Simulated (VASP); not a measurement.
# Si (P6_3/mmc) in VASP: further runs

The runs below take Si through single point, with PBE.

Program: VASP 6.6.1. These are calculated values, not measurements. Logs are shortened: lines on timing, memory, paths and dates and some standing lists are left out, and cuts for length are marked.

**1. The cell of the first run**

The structure is hexagonal, space group P6_3/mmc (No. 194). The conventional cell has a = 2.403 Å, b = 2.403 Å, c = 4.082 Å, α = 90.00°, β = 90.00°, γ = 120.00°. Within 3.2 Å of Si (site symmetry -6m2) lie 12 Si at 2.40 to 2.47 Å.

**2. Single point, PBE**

File INCAR:

```
SYSTEM = Si
  ALGO = Normal
  EDIFF = 1E-6
  ENCUT = 500
  GGA = PE
  GGA_COMPAT = .False.
  ISIF = 2
  ISMEAR = 1
  LASPH = .True.
  LCHARG = .True.
  LELF = .True.
  LREAL = .False.
  LVHAR = .True.
  LWAVE = .False.
  NBANDS = 11
  NELM = 120
  PREC = Accurate
  SIGMA = 0.1
```

File KPOINTS:

```
k-points
0
Gamma
  13 13 7
  0 0 0
```

File POSCAR:

```
Si
1.0
    2.4025682672      0.0000000000      0.0000000000
   -1.2012841336      2.0806850683      0.0000000000
    0.0000000000      0.0000000000      4.0816135210
Si
2
Direct
    0.3333333333      0.6666666667      0.2500000000
    0.6666666667      0.3333333333      0.7500000000
```

Potentials or basis: VASP PAW PBE potentials, release 64 (Si).

Command:

```sh
$ cat potpaw_PBE.64/Si/POTCAR > POTCAR
$ mpirun -np 1 vasp_std > vasp.out
```

OUTCAR:

```text
SYSTEM = Si
   EDIFF = 1E-6
   ENCUT = 500
   GGA = PE
   ISIF = 2
   ISMEAR = 1
   LASPH = .True.
   LREAL = .False.
   NELM = 120
   PREC = Accurate

 ion  position               nearest neighbor table
   1  0.333  0.667  0.250-   2 2.47   2 2.47   2 2.47   2 2.47   2 2.47   2 2.47
   2  0.667  0.333  0.750-   1 2.47   1 2.47   1 2.47   1 2.47   1 2.47   1 2.47

  LATTYP: Found a hexagonal cell.
 ALAT       =     2.4025682672
 C/A-ratio  =     1.6988543371

  Lattice vectors:

 A1 = (   2.4025682672,   0.0000000000,   0.0000000000)
 A2 = (  -1.2012841336,   2.0806850683,   0.0000000000)
 A3 = (   0.0000000000,   0.0000000000,   4.0816135210)

Analysis of symmetry for initial positions (statically):
=====================================================================
 Subroutine PRICEL returns:
 Original cell was already a primitive cell.

 Routine SETGRP: Setting up the symmetry group for a
 hexagonal supercell.

 Subroutine GETGRP returns: Found 24 space group operations
 (whereof 12 operations were pure point group operations)
 out of a pool of 24 trial point group operations.

The static configuration has the point symmetry D_3d.
 The point group associated with its full space group is D_6h.

Analysis of symmetry for dynamics (positions and initial velocities):
=====================================================================
 Subroutine PRICEL returns:
 Original cell was already a primitive cell.

 Routine SETGRP: Setting up the symmetry group for a
 hexagonal supercell.

 Subroutine GETGRP returns: Found 24 space group operations
 (whereof 12 operations were pure point group operations)
 out of a pool of 24 trial point group operations.

The dynamic configuration has the point symmetry D_3d.
 The point group associated with its full space group is D_6h.

 Subroutine INISYM returns: Found 24 space group operations
 (whereof 12 operations are pure point group operations),
 and found     1 'primitive' translations

----------------------------------------------------------------------------------------

                                     Primitive cell

  volume of cell :      20.4039

  direct lattice vectors                    reciprocal lattice vectors
     2.402568267  0.000000000  0.000000000     0.416221264  0.240305468  0.000000000
    -1.201284134  2.080685068  0.000000000     0.000000000  0.480610937  0.000000000
     0.000000000  0.000000000  4.081613521     0.000000000  0.000000000  0.245001148

  length of vectors
     2.402568267  2.402568193  4.081613521     0.480610922  0.480610937  0.245001148

  position of ions in fractional coordinates (direct lattice)
     0.333333333  0.666666667  0.250000000
     0.666666667  0.333333333  0.750000000

  ion indices of the primitive-cell ions
   primitive index   ion index
                 1           1
                 2           2

----------------------------------------------------------------------------------------

 KPOINTS: k-points

Automatic generation of k-mesh.
 Grid dimensions read from file:
 generate k-points for:   13   13    7

 Generating k-lattice:

  Cartesian coordinates                     Fractional coordinates (reciprocal lattice)
     0.032017020  0.018485036  0.000000000     0.076923077 -0.000000000  0.000000000
     0.000000000  0.036970072  0.000000000     0.000000000  0.076923077  0.000000000
     0.000000000  0.000000000  0.035000164     0.000000000  0.000000000  0.142857143

  Length of vectors
     0.036970071  0.036970072  0.035000164

  Shift w.r.t. Gamma in fractional coordinates (k-lattice)
     0.000000000  0.000000000  0.000000000

 Subroutine IBZKPT returns following result:
 ===========================================

 Found     84 irreducible k-points:

 Following reciprocal coordinates:
            Coordinates               Weight
  0.000000  0.000000  0.000000      1.000000
  0.076923 -0.000000  0.000000      6.000000
  0.153846 -0.000000  0.000000      6.000000
  0.230769 -0.000000  0.000000      6.000000
  0.307692 -0.000000  0.000000      6.000000
  0.384615 -0.000000  0.000000      6.000000
[... 16 lines left out ...]
  0.076923 -0.000000  0.142857     12.000000
  0.153846 -0.000000  0.142857     12.000000
 [... further k-points ...]
   k-points           NKPTS =     84   k-points in BZ     NKDIM =     84   number of bands    NBANDS=     11
   number of dos      NEDOS =    301   number of ions     NIONS =      2
   total plane-waves  NPLWV =   9720
   dimension x,y,z NGX =    18 NGY =   18 NGZ =   30
   dimension x,y,z NGXF=    36 NGYF=   36 NGZF=   60
   ions per type =               2
   NGX,Y,Z   is equivalent  to a cutoff of  12.46, 12.46, 12.22 a.u.
   NGXF,Y,Z  is equivalent  to a cutoff of  24.91, 24.91, 24.44 a.u.
 SYSTEM =  Si
   PREC   = accura    normal or accurate (medium, high low for compatibility)
   ISTART =      0    job   : 0-new  1-cont  2-samecut
   ICHARG =      2    charge: 1-file 2-atom 10-const
   ISPIN  =      1    spin polarized calculation?
   LNONCOLLINEAR =      F non collinear calculations
   LSORBIT =      F    spin-orbit coupling
   LASPH  =      T    aspherical Exc in radial PAW
   ENCUT  =  500.0 eV  36.75 Ry    6.06 a.u.   4.38  4.38  7.44*2*pi/ulx,y,z
   NELM   =    120;   NELMIN=  2; NELMDL= -5     # of ELM steps
   EDIFF  = 0.1E-05   stopping-criterion for ELM
   LREAL  =      F    real-space projection
   EDIFFG = 0.1E-04   stopping-criterion for IOM
   NSW    =      0    number of steps for IOM
   IBRION =     -1    ionic relax: 0-MD 1-quasi-New 2-CG
   NFREE  =      0    steps in history (QN), initial steepest desc. (CG)
   ISIF   =      2    stress and relaxation
   ISYM   =      2    0-nonsym 1-usesym 2-fastsym
   POTIM  = 0.5000    time-step for ionic-motion
   TEBEG  =    0.0;   TEEND  =   0.0 temperature during run
   PSTRESS=    0.0 pullay stress
   NELECT =       8.0000    total number of electrons
   NUPDOWN=      -1.0000    fix difference up-down
   EMIN   =  10.00;   EMAX   =-10.00  energy-range for DOS
   EFERMI =   0.00;   METHOD = LEGACY
   ISMEAR =     1;   SIGMA  =   0.10  broadening in eV -4-tet -1-fermi 0-gaus
   EFERMI_NEDOS =   21; number of points for ismear=-14 and -15
   IALGO  =     38    algorithm
   IMIX   =      4    mixing-type and parameters
     AMIX     =   0.40;   BMIX     =  1.00
     AMIX_MAG =   1.60;   BMIX_MAG =  1.00
  volume/ion in A,a.u.               =      10.20        68.85
  Fermi-wavevector in a.u.,A,eV,Ry     =   1.198212  2.264292 19.534033  1.435711
  Thomas-Fermi vector in A             =   2.334106
   LORBIT       =      0    0 simple, 1 ext, 2 COOP (PROOUT), +10 PAW based schemes
   GGA     = PE    functional components
   LHFCALC =     F    Hartree Fock is set to
   AEXX    =    0.0000 exact exchange contribution
   IVDW    =     0    specifies the selected vdW correction
   LEPSILON=     F    determine dielectric tensor
   LRPA    =     F    only Hartree local field effects (RPA)
 non-spin polarized calculation
 Methfessel and Paxton  Order N= 1 SIGMA  =   0.10
  energy-cutoff  :      500.00
  volume of cell :       20.40
 maximum number of plane-waves:       549
 NGX is ok and might be reduce to    18
   NGX =  9   NGY =  9   NGZ = 15

 number of electron       8.0000000 magnetization

 Free energy of the ion-electron system (eV)
  ---------------------------------------------------
  ext. energy  EPLUGINS =         0.00000000
  ---------------------------------------------------
  free energy    TOTEN  =        -8.59727116 eV

  energy without entropy =       -8.59745462  energy(sigma->0) =       -8.59733232

 E-fermi :  15.3707     XC(G=0): -12.6632

 val. band max:       15.3589608658   @ k =   0.3846   0.2308   0.0000
 cond. band min:      15.4641765057   @ k =   0.1538   0.0769   0.4286
 fundamental gap:      0.1052156399
 Fermi energy:        15.3706757855

 k-point     1 :       0.0000    0.0000    0.0000
  band No.  band energies     occupation
      1      -2.6225      2.00000
      2       5.7644      2.00000
      3       5.9987      2.00000
      4      27.3909      0.00000
      5      27.3909      0.00000
      6      27.4393      0.00000
      7      27.5606      0.00000
      8      27.5606      0.00000
      9      30.1451      0.00000
     10      32.3334      0.00000
     11      33.3945      0.00000

 k-point     2 :       0.0769   -0.0000    0.0000
  band No.  band energies     occupation
      1      -2.4243      2.00000
      2       5.9490      2.00000
      3       6.1889      2.00000
      4      24.0355      0.00000
      5      25.5080      0.00000
      6      26.8495      0.00000
      7      28.6965      0.00000
      8      29.7058      0.00000
      9      30.1619      0.00000
     10      31.5292      0.00000
     11      31.9085      0.00000

 k-point     3 :       0.1538   -0.0000    0.0000
  band No.  band energies     occupation
      1      -1.8312      2.00000
      2       6.5028      2.00000
      3       6.7538      2.00000
      4      20.1738      0.00000
      5      23.8677      0.00000
      6      25.3276      0.00000
      7      27.5288      0.00000
      8      27.8711      0.00000
      9      30.3479      0.00000
     10      30.4891      0.00000
     11      30.9004      0.00000

 k-point     4 :       0.2308   -0.0000    0.0000
  band No.  band energies     occupation
      1      -0.8476      2.00000
      2       7.4257      2.00000
      3       7.6717      2.00000
      4      16.4821     -0.00000
      5      22.5580      0.00000
      6      23.0661      0.00000
      7      24.2349      0.00000
      8      25.6743      0.00000
      9      29.4918      0.00000
     10      30.1577      0.00000
     11      30.3045      0.00000
[... 239 lines left out ...]
 k-point    22 :       0.0000    0.0000    0.1429
  band No.  band energies     occupation
      1      -2.4448      2.00000
      2       3.6613      2.00000
      3       8.4115      2.00000
      4      24.8963      0.00000
      5      27.5135      0.00000
      6      27.5135      0.00000
      7      27.6974      0.00000
      8      27.6974      0.00000
      9      32.0007      0.00000
     10      32.4812      0.00000
     11      32.6311      0.00000

 k-point    23 :       0.0769   -0.0000    0.1429
  band No.  band energies     occupation
      1      -2.2468      2.00000
      2       3.8516      2.00000
      3       8.5951      2.00000
      4      23.9881      0.00000
      5      25.3052      0.00000
      6      25.6504      0.00000
      7      27.6811      0.00000
      8      29.6578      0.00000
      9      29.8888      0.00000
     10      31.1031      0.00000
     11      32.1534      0.00000

 k-point    24 :       0.1538   -0.0000    0.1429
  band No.  band energies     occupation
      1      -1.6543      2.00000
      2       4.4206      2.00000
      3       9.1414      2.00000
      4      20.3061      0.00000
      5      24.0137      0.00000
      6      24.9116      0.00000
      7      25.4470      0.00000
      8      27.7136      0.00000
      9      29.0858      0.00000
     10      30.0298      0.00000
     11      32.5890      0.00000

 [... further k-points ...]
[... 5 lines left out ...]
  --------------------------------------------------------------------------------------
  -------------------------------------------------------------------------------------
  Total        8.4521291      8.4521284      8.0708373     -0.0000000      0.0000000     -0.0000000
  in kB      663.6861252    663.6860707    633.7459693     -0.0000000      0.0000000     -0.0000000
  external PRESSURE =     653.7060551 kB  Pullay stress =       0.0000000 kB

 VOLUME and BASIS-vectors are now :
 -----------------------------------------------------------------------------
  energy-cutoff  :      500.00
  volume of cell :       20.40
      direct lattice vectors                 reciprocal lattice vectors
     2.402568267  0.000000000  0.000000000     0.416221264  0.240305468  0.000000000
    -1.201284134  2.080685068  0.000000000     0.000000000  0.480610937  0.000000000
     0.000000000  0.000000000  4.081613521     0.000000000  0.000000000  0.245001148

 POSITION                                       TOTAL-FORCE (eV/Angst)
 -----------------------------------------------------------------------------------
     -0.00000      1.38712      1.02040         0.000000      0.000000      0.000000
      1.20128      0.69356      3.06121        -0.000000     -0.000000      0.000000
 -----------------------------------------------------------------------------------
    total drift:                                0.000000     -0.000000      0.000000

  FREE ENERGIE OF THE ION-ELECTRON SYSTEM (eV)
  ---------------------------------------------------
  free  energy   TOTEN  =        -8.5972711639 eV

  energy  without entropy=       -8.5974546212  energy(sigma->0) =       -8.59733232
```

Run time: 5.8 s. Hardware: 1 thread of Intel Xeon 6975P-C (Granite Rapids), shared host; peak memory 0.13 GiB.

Results:

| Item | Value |
| --- | --- |
| Free energy | -8.5973 eV |
| Pressure | 65.4 GPa |
| Band gap on the k mesh | zero (band 4 reaches 27.39 eV, above the bottom of band 5 at 12.24 eV) |

Stress tensor (GPa, compression positive):
```
66.37  0.00  0.00
 0.00 66.37  0.00
 0.00  0.00 63.37
```

(Part 1 of 2 ends here.)
